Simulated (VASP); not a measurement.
# Lu3TlC (Pm-3m) in VASP: further runs

The runs below take Lu3TlC through single point, with PBEsol.

Program: VASP 6.6.1. These are calculated values, not measurements. Logs are shortened: lines on timing, memory, paths and dates and some standing lists are left out, and cuts for length are marked.

**1. The cell of the first run**

Symmetry: Pm-3m, No. 221, cubic system. The conventional cell has a = 4.746 Å, b = 4.746 Å, c = 4.746 Å, α = 90.00°, β = 90.00°, γ = 90.00°. Lu (site symmetry 4/mmm) has 2 C at 2.37 Å within 3.1 Å. Tl (site symmetry m-3m) has 12 Lu at 3.36 Å and 8 C at 4.11 Å within 4.4 Å. C (site symmetry m-3m) has 6 Lu at 2.37 Å within 3.1 Å.

**2. Single point, PBEsol**

INCAR reads:

```
ALGO     = Normal         # electronic algorithm
EDIFF    = 1E-6           # SCF threshold, eV
ENCUT    = 600            # plane-wave cutoff, eV
GGA      = PS             # functional
GGA_COMPAT= False        
ISIF     = 2              # what is computed and relaxed
ISMEAR   = -1             # smearing method
LASPH    = True           # aspherical terms in the spheres
LCHARG   = False          # write CHGCAR
LREAL    = False          # projectors in reciprocal space
LWAVE    = False          # write WAVECAR
NBANDS   = 54             # bands
NELM     = 120            # most SCF steps
PREC     = Accurate       # precision mode
SIGMA    = 0.05           # smearing width, eV
```

KPOINTS reads:

```
k-points
0
Gamma
  5 5 5
```

POSCAR reads:

```
Lu3TlC
1.0
    4.7460733200      0.0000000000      0.0000000000
    0.0000000000      4.7460733200      0.0000000000
    0.0000000000      0.0000000000      4.7460733200
Lu Tl C
3 1 1
Direct
    0.5000000000      0.0000000000      0.5000000000
    0.0000000000      0.5000000000      0.5000000000
    0.5000000000      0.5000000000      0.0000000000
    0.0000000000      0.0000000000      0.0000000000
    0.5000000000      0.5000000000      0.5000000000
```

Potentials or basis: VASP PAW PBE potentials, release 64 (Lu, Tl_d, C).

Started as:

```console
> cat potpaw_PBE.64/Lu/POTCAR potpaw_PBE.64/Tl_d/POTCAR potpaw_PBE.64/C/POTCAR > POTCAR
> mpirun -np 1 vasp_std > vasp.out
```

OUTCAR:

```text
EDIFF = 1E-6
   ENCUT = 600
   GGA = PS
   ISIF = 2
   ISMEAR = -1
   LASPH = True
   LREAL = False
   NELM = 120
   PREC = Accurate

 ion  position               nearest neighbor table
   1  0.500  0.000  0.500-   5 2.37   5 2.37   4 3.36   2 3.36   3 3.36   4 3.36   2 3.36   3 3.36
                             3 3.36   3 3.36   2 3.36   4 3.36   4 3.36   2 3.36
   2  0.000  0.500  0.500-   5 2.37   5 2.37   4 3.36   1 3.36   3 3.36   4 3.36   1 3.36   4 3.36
                             4 3.36   1 3.36   3 3.36   3 3.36   3 3.36   1 3.36
   3  0.500  0.500  0.000-   5 2.37   5 2.37   4 3.36   1 3.36   1 3.36   2 3.36   2 3.36   1 3.36
                             4 3.36   1 3.36   2 3.36   4 3.36   2 3.36   4 3.36
   4  0.000  0.000  0.000-   1 3.36   2 3.36   3 3.36   1 3.36   2 3.36   2 3.36   3 3.36   2 3.36
                             1 3.36   3 3.36   1 3.36   3 3.36
   5  0.500  0.500  0.500-   1 2.37   2 2.37   3 2.37   3 2.37   1 2.37   2 2.37

  LATTYP: Found a simple cubic cell.
 ALAT       =     4.7460733200

  Lattice vectors:

 A1 = (   4.7460733200,   0.0000000000,   0.0000000000)
 A2 = (   0.0000000000,   4.7460733200,   0.0000000000)
 A3 = (   0.0000000000,   0.0000000000,   4.7460733200)

Analysis of symmetry for initial positions (statically):
=====================================================================
 Subroutine PRICEL returns:
 Original cell was already a primitive cell.

 Routine SETGRP: Setting up the symmetry group for a
 simple cubic supercell.

 Subroutine GETGRP returns: Found 48 space group operations
 (whereof 48 operations were pure point group operations)
 out of a pool of 48 trial point group operations.

The static configuration has the point symmetry O_h .

Analysis of symmetry for dynamics (positions and initial velocities):
=====================================================================
 Subroutine PRICEL returns:
 Original cell was already a primitive cell.

 Routine SETGRP: Setting up the symmetry group for a
 simple cubic supercell.

 Subroutine GETGRP returns: Found 48 space group operations
 (whereof 48 operations were pure point group operations)
 out of a pool of 48 trial point group operations.

The dynamic configuration has the point symmetry O_h .

 Subroutine INISYM returns: Found 48 space group operations
 (whereof 48 operations are pure point group operations),
 and found     1 'primitive' translations

----------------------------------------------------------------------------------------

                                     Primitive cell

  volume of cell :     106.9063

  direct lattice vectors                    reciprocal lattice vectors
     4.746073320  0.000000000  0.000000000     0.210700495  0.000000000  0.000000000
     0.000000000  4.746073320  0.000000000     0.000000000  0.210700495  0.000000000
     0.000000000  0.000000000  4.746073320     0.000000000  0.000000000  0.210700495

  length of vectors
     4.746073320  4.746073320  4.746073320     0.210700495  0.210700495  0.210700495

  position of ions in fractional coordinates (direct lattice)
     0.500000000  0.000000000  0.500000000
     0.000000000  0.500000000  0.500000000
     0.500000000  0.500000000  0.000000000
     0.000000000  0.000000000  0.000000000
     0.500000000  0.500000000  0.500000000

  ion indices of the primitive-cell ions
   primitive index   ion index
                 1           1
                 2           2
                 3           3
                 4           4
                 5           5

----------------------------------------------------------------------------------------

 KPOINTS: k-points

Automatic generation of k-mesh.
 Grid dimensions read from file:
 generate k-points for:    5    5    5

 Generating k-lattice:

  Cartesian coordinates                     Fractional coordinates (reciprocal lattice)
     0.042140099  0.000000000  0.000000000     0.200000000  0.000000000  0.000000000
     0.000000000  0.042140099  0.000000000     0.000000000  0.200000000  0.000000000
     0.000000000  0.000000000  0.042140099     0.000000000  0.000000000  0.200000000

  Length of vectors
     0.042140099  0.042140099  0.042140099

  Shift w.r.t. Gamma in fractional coordinates (k-lattice)
     0.000000000  0.000000000  0.000000000

 Subroutine IBZKPT returns following result:
 ===========================================

 Found     10 irreducible k-points:

 Following reciprocal coordinates:
            Coordinates               Weight
  0.000000  0.000000  0.000000      1.000000
  0.200000  0.000000  0.000000      6.000000
  0.400000  0.000000  0.000000      6.000000
  0.200000  0.200000  0.000000     12.000000
  0.400000  0.200000  0.000000     24.000000
  0.400000  0.400000  0.000000     12.000000
  0.200000  0.200000  0.200000      8.000000
  0.400000  0.200000  0.200000     24.000000
  0.400000  0.400000  0.200000     24.000000
  0.400000  0.400000  0.400000      8.000000
   k-points           NKPTS =     10   k-points in BZ     NKDIM =     10   number of bands    NBANDS=     54
   number of dos      NEDOS =    301   number of ions     NIONS =      5
   total plane-waves  NPLWV =  64000
   dimension x,y,z NGX =    40 NGY =   40 NGZ =   40
   dimension x,y,z NGXF=    80 NGYF=   80 NGZF=   80
   ions per type =               3   1   1
   NGX,Y,Z   is equivalent  to a cutoff of  14.01, 14.01, 14.01 a.u.
   NGXF,Y,Z  is equivalent  to a cutoff of  28.02, 28.02, 28.02 a.u.
 SYSTEM =  unknown system
   PREC   = accura    normal or accurate (medium, high low for compatibility)
   ISTART =      0    job   : 0-new  1-cont  2-samecut
   ICHARG =      2    charge: 1-file 2-atom 10-const
   ISPIN  =      1    spin polarized calculation?
   LNONCOLLINEAR =      F non collinear calculations
   LSORBIT =      F    spin-orbit coupling
   LASPH  =      T    aspherical Exc in radial PAW
   ENCUT  =  600.0 eV  44.10 Ry    6.64 a.u.   9.48  9.48  9.48*2*pi/ulx,y,z
   NELM   =    120;   NELMIN=  2; NELMDL= -5     # of ELM steps
   EDIFF  = 0.1E-05   stopping-criterion for ELM
   LREAL  =      F    real-space projection
[... 7 lines left out ...]
   TEBEG  =    0.0;   TEEND  =   0.0 temperature during run
   PSTRESS=    0.0 pullay stress
   NELECT =      92.0000    total number of electrons
   NUPDOWN=      -1.0000    fix difference up-down
   EMIN   =  10.00;   EMAX   =-10.00  energy-range for DOS
   EFERMI =   0.00;   METHOD = LEGACY
   ISMEAR =    -1;   SIGMA  =   0.05  broadening in eV -4-tet -1-fermi 0-gaus
   EFERMI_NEDOS =   21; number of points for ismear=-14 and -15
   IALGO  =     38    algorithm
   IMIX   =      4    mixing-type and parameters
     AMIX     =   0.40;   BMIX     =  1.00
     AMIX_MAG =   1.60;   BMIX_MAG =  1.00
  volume/ion in A,a.u.               =      21.38       144.29
  Fermi-wavevector in a.u.,A,eV,Ry     =   1.557171  2.942627 32.991159  2.424782
  Thomas-Fermi vector in A             =   2.660860
   LORBIT       =      0    0 simple, 1 ext, 2 COOP (PROOUT), +10 PAW based schemes
   GGA     = PS    functional components
   LHFCALC =     F    Hartree Fock is set to
   AEXX    =    0.0000 exact exchange contribution
   IVDW    =     0    specifies the selected vdW correction
   LEPSILON=     F    determine dielectric tensor
   LRPA    =     F    only Hartree local field effects (RPA)
 non-spin polarized calculation
  energy-cutoff  :      600.00
  volume of cell :      106.91
 maximum number of plane-waves:      3595
 NGX is ok and might be reduce to    40
   NGX = 19   NGY = 19   NGZ = 19

 number of electron      91.9999968 magnetization

 Free energy of the ion-electron system (eV)
  ---------------------------------------------------
  ext. energy  EPLUGINS =         0.00000000
  ---------------------------------------------------
  free energy    TOTEN  =       -29.86555738 eV

  energy without entropy =      -29.85628326  energy(sigma->0) =      -29.86092032

 E-fermi :   3.7426     XC(G=0): -11.4602

 val. band max:        3.7125468622   @ k =   0.2000   0.0000   0.0000
 cond. band min:       3.9234162314   @ k =   0.0000   0.0000   0.0000
 fundamental gap:      0.2108693692
 Fermi energy:         3.7426319977

 k-point     1 :       0.0000    0.0000    0.0000
  band No.  band energies     occupation
      1     -51.9250      2.00000
      2     -51.8794      2.00000
      3     -51.8794      2.00000
      4     -22.8510      2.00000
      5     -22.8510      2.00000
      6     -22.8510      2.00000
[... 46 lines left out ...]
     53       7.9262      0.00000
     54       7.9262      0.00000

 k-point     2 :       0.2000    0.0000    0.0000
  band No.  band energies     occupation
      1     -51.9212      2.00000
      2     -51.8832      2.00000
      3     -51.8794      2.00000
      4     -22.8272      2.00000
      5     -22.8272      2.00000
      6     -22.8180      2.00000
[... 46 lines left out ...]
     53       7.8963      0.00000
     54       8.4780      0.00000

 k-point     3 :       0.4000    0.0000    0.0000
  band No.  band energies     occupation
      1     -51.9123      2.00000
      2     -51.8921      2.00000
      3     -51.8793      2.00000
      4     -22.7765      2.00000
      5     -22.7765      2.00000
      6     -22.7408      2.00000
[... 46 lines left out ...]
     53       7.2473      0.00000
     54       7.5276      0.00000
[... 286 lines left out ...]
 k-point     9 :       0.4000    0.4000    0.2000
  band No.  band energies     occupation
      1     -51.9007      2.00000
      2     -51.8930      2.00000
      3     -51.8898      2.00000
      4     -22.8681      2.00000
      5     -22.8370      2.00000
      6     -22.7797      2.00000
[... 46 lines left out ...]
     53       8.0192      0.00000
     54       8.2108      0.00000

 k-point    10 :       0.4000    0.4000    0.4000
  band No.  band energies     occupation
      1     -51.8974      2.00000
      2     -51.8930      2.00000
      3     -51.8930      2.00000
      4     -22.9402      2.00000
      5     -22.8457      2.00000
      6     -22.8444      2.00000
[... 46 lines left out ...]
     53       8.2462      0.00000
     54       8.5507      0.00000

------------------------ aborting loop because EDIFF is reached ----------------------------------------

  FORCE on cell =-STRESS in cart. coord.  units (eV):
  Direction    XX          YY          ZZ          XY          YZ          ZX
  --------------------------------------------------------------------------------------
  -------------------------------------------------------------------------------------
  Total       -0.9758345     -0.9758345     -0.9758345     -0.0000000     -0.0000000     -0.0000000
  in kB      -14.6245812    -14.6245812    -14.6245812     -0.0000000     -0.0000000     -0.0000000
  external PRESSURE =     -14.6245812 kB  Pullay stress =       0.0000000 kB

 VOLUME and BASIS-vectors are now :
 -----------------------------------------------------------------------------
  energy-cutoff  :      600.00
  volume of cell :      106.91
      direct lattice vectors                 reciprocal lattice vectors
     4.746073320  0.000000000  0.000000000     0.210700495  0.000000000  0.000000000
     0.000000000  4.746073320  0.000000000     0.000000000  0.210700495  0.000000000
     0.000000000  0.000000000  4.746073320     0.000000000  0.000000000  0.210700495

 POSITION                                       TOTAL-FORCE (eV/Angst)
 -----------------------------------------------------------------------------------
      2.37304      0.00000      2.37304         0.000000      0.000000      0.000000
      0.00000      2.37304      2.37304         0.000000      0.000000      0.000000
      2.37304      2.37304      0.00000         0.000000      0.000000      0.000000
      0.00000      0.00000      0.00000         0.000000      0.000000      0.000000
      2.37304      2.37304      2.37304         0.000000      0.000000      0.000000
 -----------------------------------------------------------------------------------
    total drift:                               -0.000000     -0.000000     -0.000000

  FREE ENERGIE OF THE ION-ELECTRON SYSTEM (eV)
  ---------------------------------------------------
  free  energy   TOTEN  =       -29.8655573796 eV

  energy  without entropy=      -29.8562832636  energy(sigma->0) =      -29.86092032
```

Wall time 69 s (1 thread of Intel Xeon Platinum 8375C at 2.90GHz (Ice Lake), shared host); peak memory 0.28 GiB.

Results:

| Property | Result |
| --- | --- |
| Free energy | -29.8656 eV |
| Pressure | -1.5 GPa |
| Band gap on the k mesh | zero (bands 46 and 47 overlap by 0.21 eV) |

Caveat: the PAW data sets were made with another functional, which shifts forces and pressure a little; spin-orbit coupling is left out, which moves the levels of the heavy elements.

**3. Single point, PBEsol**

This run uses another cell than the first one, of 21.95 Å³/atom.

INCAR reads:

```
SYSTEM = Lu3TlC
PREC = Accurate ; ENCUT = 600
EDIFF = 1E-6 ; ISMEAR = -1
SIGMA = 0.05 ; LREAL = .False.
LASPH = .True. ; NELM = 120
ALGO = Normal ; ISIF = 2
LWAVE = .False. ; LCHARG = .False.
GGA = PS ; NBANDS = 54
GGA_COMPAT = .False.
```

KPOINTS reads:

```
regular mesh
0
Gamma
  5 5 5
  0 0 0
```

Edit POSCAR of step 2 so:

```diff
@@ -2,5 +2,5 @@
 1.0
-    4.7460733200      0.0000000000      0.0000000000
-    0.0000000000      4.7460733200      0.0000000000
-    0.0000000000      0.0000000000      4.7460733200
+    4.7878910987      0.0000000000      0.0000000000
+    0.0000000000      4.7878910987      0.0000000000
+    0.0000000000      0.0000000000      4.7878910987
 Lu Tl C
```

Potentials or basis: VASP PAW PBE potentials, release 64 (Lu, Tl_d, C).

Started as:

```console
> cat potpaw_PBE.64/Lu/POTCAR potpaw_PBE.64/Tl_d/POTCAR potpaw_PBE.64/C/POTCAR > POTCAR
> mpirun -np 1 vasp_std > vasp.out
```

Wall time 77 s (1 thread of Intel Xeon Platinum 8375C at 2.90GHz (Ice Lake), shared host); peak memory 0.28 GiB.

It converged, with:

* Free energy: -29.8196 eV
* Pressure: -3.6 GPa
* Band gap on the k mesh: zero (bands 46 and 47 overlap by 0.24 eV)

Levels at points of the mesh, in eV from the Fermi level:
| k point | band 42 | band 43 | band 44 | band 45 | band 46 | band 47 | band 48 | band 49 | band 50 | band 51 |
| --- | --- | --- | --- | --- | --- | --- | --- | --- | --- | --- |
| (0.00, 0.00, 0.00) | -0.65 | -0.65 | -0.41 | -0.41 | 0.20 | 0.20 | 0.20 | 2.19 | 2.19 | 2.19 |

Caveat: the cell stands under tension; the PAW data sets were made with another functional, which shifts forces and pressure a little; spin-orbit coupling is left out, which moves the levels of the heavy elements.

[end of part 1 of 2]
